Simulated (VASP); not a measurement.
# RbEuCl3 (Pm-3m) in VASP: a series of runs

Runs on RbEuCl3. Level: LDA+U. Tasks: single point.

All numbers are computed with VASP 6.6.1; they aren't measurements. Logs are shortened: lines on timing, memory, paths and dates and some standing lists are left out, and cuts for length are marked.

## 1. The cell of the first run

The structure is cubic, space group Pm-3m (No. 221). The conventional cell has a = 5.656 Å, b = 5.656 Å, c = 5.656 Å, α = 90.00°, β = 90.00°, γ = 90.00°. Rb (site symmetry m-3m) has 12 Cl at 4.00 Å and 8 Eu at 4.90 Å within 5.2 Å. Within 3.7 Å of Eu (site symmetry m-3m) lie 6 Cl at 2.83 Å. Within 3.7 Å of Cl (site symmetry 4/mmm) lie 2 Eu at 2.83 Å.

## 2. Single point, LDA+U, collinear spin, ferromagnetic start

Input file INCAR:

```
ALGO = Normal ; EDIFF = 1E-6
ENCUT = 600 ; GGA = CA
GGA_COMPAT = False ; ISIF = 2
ISMEAR = -1 ; ISPIN = 2
LASPH = True ; LCHARG = False
LDAU = True ; LDAUJ = 0 0 0
LDAUL = -1 3 -1 ; LDAUPRINT = 1
LDAUTYPE = 2 ; LDAUU = 0 1 0
LMAXMIX = 6 ; LORBIT = 11
LREAL = False ; LWAVE = False
MAGMOM = 0 9.1 0 0 0 ; NBANDS = 36
NELM = 200 ; PREC = Accurate
SIGMA = 0.1
```

Input file KPOINTS:

```
k-points
0
Gamma
  4 4 4
```

Input file POSCAR:

```
RbEuCl3
1.0
    5.6558250000      0.0000000000      0.0000000000
    0.0000000000      5.6558250000      0.0000000000
    0.0000000000      0.0000000000      5.6558250000
Rb Eu Cl
1 1 3
Direct
    0.5000000000      0.5000000000      0.5000000000
    0.0000000000      0.0000000000      0.0000000000
    0.5000000000      0.0000000000      0.0000000000
    0.0000000000      0.0000000000      0.5000000000
    0.0000000000      0.5000000000      0.0000000000
```

Potentials or basis: VASP PAW PBE potentials, release 64 (Rb_sv, Eu, Cl).

The run is started by

```bash
cat potpaw_PBE.64/Rb_sv/POTCAR potpaw_PBE.64/Eu/POTCAR potpaw_PBE.64/Cl/POTCAR > POTCAR
mpirun -np 1 vasp_std > vasp.out
```

OUTCAR:

```text
EDIFF = 1E-6
   ENCUT = 600
   GGA = CA
   ISIF = 2
   ISMEAR = -1
   ISPIN = 2
   LASPH = True
   LORBIT = 11
   LREAL = False
   NELM = 200
   PREC = Accurate

 ion  position               nearest neighbor table
   1  0.500  0.500  0.500-   3 4.00   4 4.00   5 4.00   3 4.00   5 4.00   3 4.00   4 4.00   3 4.00
                             4 4.00   5 4.00   5 4.00   4 4.00
   2  0.000  0.000  0.000-   3 2.83   4 2.83   5 2.83   4 2.83   5 2.83   3 2.83
   3  0.500  0.000  0.000-   2 2.83   2 2.83   1 4.00   1 4.00   1 4.00   1 4.00
   4  0.000  0.000  0.500-   2 2.83   2 2.83   1 4.00   1 4.00   1 4.00   1 4.00
   5  0.000  0.500  0.000-   2 2.83   2 2.83   1 4.00   1 4.00   1 4.00   1 4.00

  LATTYP: Found a simple cubic cell.
 ALAT       =     5.6558250000

  Lattice vectors:

 A1 = (   5.6558250000,   0.0000000000,   0.0000000000)
 A2 = (   0.0000000000,   5.6558250000,   0.0000000000)
 A3 = (   0.0000000000,   0.0000000000,   5.6558250000)

Analysis of symmetry for initial positions (statically):
=====================================================================
 Subroutine PRICEL returns:
 Original cell was already a primitive cell.

 Routine SETGRP: Setting up the symmetry group for a
 simple cubic supercell.

 Subroutine GETGRP returns: Found 48 space group operations
 (whereof 48 operations were pure point group operations)
 out of a pool of 48 trial point group operations.

The static configuration has the point symmetry O_h .

Analysis of symmetry for dynamics (positions and initial velocities):
=====================================================================
 Subroutine PRICEL returns:
 Original cell was already a primitive cell.

 Routine SETGRP: Setting up the symmetry group for a
 simple cubic supercell.

 Subroutine GETGRP returns: Found 48 space group operations
 (whereof 48 operations were pure point group operations)
 out of a pool of 48 trial point group operations.

The dynamic configuration has the point symmetry O_h .

Analysis of structural, dynamic, and magnetic symmetry:
=====================================================================
 Subroutine PRICEL returns:
 Original cell was already a primitive cell.

 Routine SETGRP: Setting up the symmetry group for a
 simple cubic supercell.

 Subroutine GETGRP returns: Found 48 space group operations
 (whereof 48 operations were pure point group operations)
 out of a pool of 48 trial point group operations.

The overall configuration has the point symmetry O_h .

 Subroutine INISYM returns: Found 48 space group operations
 (whereof 48 operations are pure point group operations),
 and found     1 'primitive' translations

----------------------------------------------------------------------------------------

                                     Primitive cell

  volume of cell :     180.9205
[... 134 lines left out ...]
  0.0000  0.0000  0.0000  0.0000  0.0017 -0.0000  0.9680

spin component  2

  0.0037  0.0000  0.0018 -0.0000  0.0000  0.0000 -0.0000
  0.0000 -0.0000 -0.0000  0.0000 -0.0000  0.0000  0.0000
  0.0018 -0.0000  0.0028  0.0000  0.0000  0.0000 -0.0000
 -0.0000  0.0000  0.0000  0.0051  0.0000 -0.0000  0.0000
  0.0000 -0.0000  0.0000  0.0000  0.0028  0.0000 -0.0018
  0.0000  0.0000  0.0000 -0.0000  0.0000  0.0014  0.0000
 -0.0000  0.0000 -0.0000  0.0000 -0.0018  0.0000  0.0037

 occupancies and eigenvectors

  o = -0.0000  v =  0.0000  0.0000  0.0000  0.0000  0.0000  0.0000  0.0000  0.0000 -1.0000 -0.0000 -0.0000  0.0000  0.0000 -0.0000      0.0000  0.0000  0.0000  0.0000  0.0000  0.0000  0.0000  0.0000  0.0000  0.0000  0.0000  0.0000  0.0000  0.0000
  o =  0.0014  v =  0.0000  0.0000  0.0000  0.0000  0.0000  0.0000  0.0000  0.0000  0.0000 -0.0000  0.0000 -0.0001  1.0000 -0.0001      0.0000  0.0000  0.0000  0.0000  0.0000  0.0000  0.0000  0.0000  0.0000  0.0000  0.0000  0.0000  0.0000  0.0000
  o =  0.0014  v =  0.0000  0.0000  0.0000  0.0000  0.0000  0.0000  0.0000 -0.6124 -0.0000  0.7906 -0.0000 -0.0001  0.0000 -0.0001      0.0000  0.0000  0.0000  0.0000  0.0000  0.0000  0.0000  0.0000  0.0000  0.0000  0.0000  0.0000  0.0000  0.0000
  o =  0.0014  v =  0.0000  0.0000  0.0000  0.0000  0.0000  0.0000  0.0000 -0.0001 -0.0000  0.0001  0.0000  0.7906  0.0001  0.6124      0.0000  0.0000  0.0000  0.0000  0.0000  0.0000  0.0000  0.0000  0.0000  0.0000  0.0000  0.0000  0.0000  0.0000
  o =  0.0051  v =  0.0000  0.0000  0.0000  0.0000  0.0000  0.0000  0.0000  0.0000  0.0000 -0.0000 -1.0000  0.0000  0.0000 -0.0000      0.0000  0.0000  0.0000  0.0000  0.0000  0.0000  0.0000  0.0000  0.0000  0.0000  0.0000  0.0000  0.0000  0.0000
  o =  0.0051  v =  0.0000  0.0000  0.0000  0.0000  0.0000  0.0000  0.0000  0.7906 -0.0000  0.6124  0.0000  0.0000  0.0000 -0.0000      0.0000  0.0000  0.0000  0.0000  0.0000  0.0000  0.0000  0.0000  0.0000  0.0000  0.0000  0.0000  0.0000  0.0000
  o =  0.0051  v =  0.0000  0.0000  0.0000  0.0000  0.0000  0.0000  0.0000  0.0000  0.0000  0.0000 -0.0001 -0.6124  0.0000  0.7906      0.0000  0.0000  0.0000  0.0000  0.0000  0.0000  0.0000  0.0000  0.0000  0.0000  0.0000  0.0000  0.0000  0.0000
  o =  0.9667  v =  0.7906  0.0000  0.6124  0.0002  0.0004  0.0000 -0.0005  0.0000  0.0000  0.0000  0.0000  0.0000  0.0000  0.0000      0.0000  0.0000  0.0000  0.0000  0.0000  0.0000  0.0000  0.0000  0.0000  0.0000  0.0000  0.0000  0.0000  0.0000
  o =  0.9667  v =  0.0005  0.0000  0.0004 -0.0668 -0.6110 -0.0000  0.7888  0.0000  0.0000  0.0000  0.0000  0.0000  0.0000  0.0000      0.0000  0.0000  0.0000  0.0000  0.0000  0.0000  0.0000  0.0000  0.0000  0.0000  0.0000  0.0000  0.0000  0.0000
  o =  0.9667  v = -0.0001 -0.0000 -0.0001  0.9978 -0.0409 -0.0000  0.0528  0.0000  0.0000  0.0000  0.0000  0.0000  0.0000  0.0000      0.0000  0.0000  0.0000  0.0000  0.0000  0.0000  0.0000  0.0000  0.0000  0.0000  0.0000  0.0000  0.0000  0.0000
  o =  0.9686  v = -0.0000  1.0000  0.0000  0.0000 -0.0000 -0.0000 -0.0000  0.0000  0.0000  0.0000  0.0000  0.0000  0.0000  0.0000      0.0000  0.0000  0.0000  0.0000  0.0000  0.0000  0.0000  0.0000  0.0000  0.0000  0.0000  0.0000  0.0000  0.0000
  o =  0.9702  v =  0.0020  0.0000 -0.0026  0.0000  0.7849  0.1197  0.6080  0.0000  0.0000  0.0000  0.0000  0.0000  0.0000  0.0000      0.0000  0.0000  0.0000  0.0000  0.0000  0.0000  0.0000  0.0000  0.0000  0.0000  0.0000  0.0000  0.0000  0.0000
  o =  0.9702  v =  0.6124  0.0000 -0.7906  0.0000 -0.0026 -0.0005 -0.0020  0.0000  0.0000  0.0000  0.0000  0.0000  0.0000  0.0000      0.0000  0.0000  0.0000  0.0000  0.0000  0.0000  0.0000  0.0000  0.0000  0.0000  0.0000  0.0000  0.0000  0.0000
  o =  0.9702  v =  0.0000  0.0000 -0.0001  0.0000 -0.0946  0.9928 -0.0733  0.0000  0.0000  0.0000  0.0000  0.0000  0.0000  0.0000      0.0000  0.0000  0.0000  0.0000  0.0000  0.0000  0.0000  0.0000  0.0000  0.0000  0.0000  0.0000  0.0000  0.0000

 number of electron      46.9999999 magnetization       6.9750828

 Free energy of the ion-electron system (eV)
  ---------------------------------------------------
  ext. energy  EPLUGINS =         0.00000000
  ---------------------------------------------------
  free energy    TOTEN  =       -29.90663483 eV

  energy without entropy =      -29.88654965  energy(sigma->0) =      -29.89659224

 E-fermi :   2.4868     XC(G=0):  -7.9297

 val. band max:        2.3779710662   @ k =   0.0000   0.0000   0.0000
 cond. band min:       2.9151784841   @ k =   0.2500   0.0000   0.0000
 fundamental gap:      0.5372074179
 Fermi energy:         2.4868230470

 spin component 1

 k-point     1 :       0.0000    0.0000    0.0000
  band No.  band energies     occupation
      1     -38.9828      1.00000
      2     -26.6047      1.00000
      3     -18.1131      1.00000
      4     -18.1131      1.00000
      5     -18.1131      1.00000
      6     -14.4300      1.00000
[... 369 lines left out ...]
     34       5.6107      0.00000
     35       7.4892      0.00000
 Fermi energy:         2.4868230470

 spin component 2

 k-point     1 :       0.0000    0.0000    0.0000
  band No.  band energies     occupation
      1     -36.1566      1.00000
      2     -26.6042      1.00000
      3     -16.0636      1.00000
      4     -16.0636      1.00000
      5     -16.0636      1.00000
      6     -14.4203      1.00000
[... 369 lines left out ...]
     34       7.2694      0.00000
     35       7.3985      0.00000
 [bands above 35 left out]

------------------------ aborting loop because EDIFF is reached ----------------------------------------

  FORCE on cell =-STRESS in cart. coord.  units (eV):
  Direction    XX          YY          ZZ          XY          YZ          ZX
  --------------------------------------------------------------------------------------
  -------------------------------------------------------------------------------------
  Total       -2.9151280     -2.9151280     -2.9151280      0.0000000      0.0000000     -0.0000000
  in kB      -25.8154870    -25.8154870    -25.8154870      0.0000000      0.0000000     -0.0000000
  external PRESSURE =     -25.8154870 kB  Pullay stress =       0.0000000 kB

 VOLUME and BASIS-vectors are now :
 -----------------------------------------------------------------------------
  energy-cutoff  :      600.00
  volume of cell :      180.92
      direct lattice vectors                 reciprocal lattice vectors
     5.655825000  0.000000000  0.000000000     0.176808865  0.000000000  0.000000000
     0.000000000  5.655825000  0.000000000     0.000000000  0.176808865  0.000000000
     0.000000000  0.000000000  5.655825000     0.000000000  0.000000000  0.176808865

 POSITION                                       TOTAL-FORCE (eV/Angst)
 -----------------------------------------------------------------------------------
      2.82791      2.82791      2.82791         0.000000      0.000000      0.000000
      0.00000      0.00000      0.00000         0.000000      0.000000      0.000000
      2.82791      0.00000      0.00000         0.000000      0.000000      0.000000
      0.00000      0.00000      2.82791         0.000000      0.000000      0.000000
      0.00000      2.82791      0.00000         0.000000      0.000000      0.000000
 -----------------------------------------------------------------------------------
    total drift:                               -0.000000     -0.000000      0.000000

  FREE ENERGIE OF THE ION-ELECTRON SYSTEM (eV)
  ---------------------------------------------------
  free  energy   TOTEN  =       -29.9066348336 eV

  energy  without entropy=      -29.8865496455  energy(sigma->0) =      -29.89659224

 total charge

# of ion       s       p       d       f       tot
--------------------------------------------------
    1        1.927   5.358   0.006   0.000   7.292
    2        2.019   5.720   0.240   6.790  14.769
    3        1.575   3.500   0.000   0.000   5.075
    4        1.575   3.500   0.000   0.000   5.075
    5        1.575   3.500   0.000   0.000   5.075
--------------------------------------------------
tot          8.672  21.579   0.246   6.790  37.287

 magnetization (x)

# of ion       s       p       d       f       tot
--------------------------------------------------
    1        0.000   0.000   0.000   0.000   0.001
    2       -0.010  -0.091   0.032   6.753   6.685
    3       -0.001  -0.013   0.000   0.000  -0.014
    4       -0.001  -0.013   0.000   0.000  -0.014
    5       -0.001  -0.013   0.000   0.000  -0.014
--------------------------------------------------
tot         -0.013  -0.131   0.033   6.753   6.642
```

It took 2.2 min on 1 thread of AMD EPYC 9R45 (Zen 5), shared host; peak memory 0.33 GiB.

What came out:

- Free energy: -29.9066 eV
- Pressure: -2.6 GPa
- Band gap on the k mesh: 0.27 eV
- Net moment: 6.98 μB per cell
- Site moments: Rb +0.00; Eu +6.68; Cl -0.01 μB
- Valence electrons inside the program's atomic spheres: Rb 7.29; Eu 14.77; Cl 5.08

Eigenvalues of the final occupation matrices:
| site | spin | trace | eigenvalues |
| --- | --- | --- | --- |
| site 2 f | 1 | 6.78 | 0.97 0.97 0.97 0.97 0.97 0.97 0.97 |
| site 2 f | 2 | 0.02 | 0.00 0.00 0.00 0.00 0.01 0.01 0.01 |

Caveat: the smearing spreads over this small gap; the PAW data sets were made with another functional, which shifts forces and pressure a little; spin-orbit coupling is left out, which moves the levels of the heavy elements; a cell with one magnetic atom can't hold antiferromagnetic order, which such compounds often take.

## 3. Single point, LDA+U, collinear spin, ferromagnetic start

Input file INCAR:

```
SYSTEM = RbEuCl3
  PREC = Accurate
  ENCUT = 600
  EDIFF = 1E-6
  ISMEAR = -1
  SIGMA = 0.1
  LREAL = .FALSE.
  LASPH = .TRUE.
  NELM = 200
  ALGO = Normal
  ISIF = 2
  LWAVE = .FALSE.
  LCHARG = .FALSE.
  ISPIN = 2
  MAGMOM = 0 9.1 0 0 0
  LORBIT = 11
  LMAXMIX = 6
  LDAU = .TRUE.
  LDAUTYPE = 2
  LDAUL = -1 3 -1
  LDAUU = 0 3 0
  LDAUJ = 0 0 0
  LDAUPRINT = 1
  GGA = CA
  NBANDS = 36
  GGA_COMPAT = .FALSE.
```

Input file KPOINTS:

```
regular mesh
0
G
  4 4 4
  0 0 0
```

POSCAR is that of step 2.

Potentials or basis: VASP PAW PBE potentials, release 64 (Rb_sv, Eu, Cl).

The run is started by

```bash
cat potpaw_PBE.64/Rb_sv/POTCAR potpaw_PBE.64/Eu/POTCAR potpaw_PBE.64/Cl/POTCAR > POTCAR
mpirun -np 1 vasp_std > vasp.out
```

Wall time 2.3 min (1 thread of AMD EPYC 9R45 (Zen 5), shared host); peak memory 0.33 GiB.

It converged, with:

```
Free energy                                           : -29.6955 eV
Pressure                                              : -2.4 GPa
Band gap on the k mesh                                : 0.78 eV
Net moment                                            : 7.00 μB per cell
Site moments                                          : Rb +0.00; Eu +6.72; Cl -0.01 μB
Valence electrons inside the program's atomic spheres : Rb 7.29; Eu 14.81; Cl 5.08
```

Levels at points of the mesh, in eV from the valence-band top:
Spin up:
| k point | band 25 | band 26 | band 27 | band 28 | band 29 | band 30 |
| --- | --- | --- | --- | --- | --- | --- |
| (0.00, 0.00, 0.00) | 0.00 | 0.00 | 0.00 | 0.78 | 1.82 | 1.82 |
| (0.50, 0.00, 0.00) | -0.11 | -0.03 | -0.03 | 2.01 | 2.49 | 2.63 |
| (0.50, 0.50, 0.00) | -0.12 | -0.12 | -0.10 | 3.06 | 3.06 | 3.27 |
| (0.50, 0.50, 0.50) | -0.20 | -0.20 | -0.18 | 2.66 | 3.47 | 3.47 |
Spin down:
```csv
k point,band 18,band 19,band 20,band 21,band 22,band 23
"(0.00, 0.00, 0.00)",-3.68,-3.68,-3.68,0.83,2.27,2.27
"(0.50, 0.00, 0.00)",-4.01,-3.75,-3.75,2.49,2.53,2.79
"(0.50, 0.50, 0.00)",-4.10,-4.03,-3.48,3.33,3.59,3.59
"(0.50, 0.50, 0.50)",-3.47,-3.47,-3.47,2.60,3.44,3.44
```

Eigenvalues of the final occupation matrices:
| site | spin | trace | eigenvalues |
| --- | --- | --- | --- |
| site 2 f | 1 | 6.82 | 0.97 0.97 0.97 0.97 0.97 0.98 0.98 |
| site 2 f | 2 | 0.02 | 0.00 0.00 0.00 0.00 0.00 0.00 0.00 |

Caveat: the PAW data sets were made with another functional, which shifts forces and pressure a little; spin-orbit coupling is left out, which moves the levels of the heavy elements; a cell with one magnetic atom can't hold antiferromagnetic order, which such compounds often take. The state reached can hang on the start; a lower one may exist.

[end of part 1 of 2]

The gap in the log of VASP goes by the Fermi energy; the results here count the filled bands.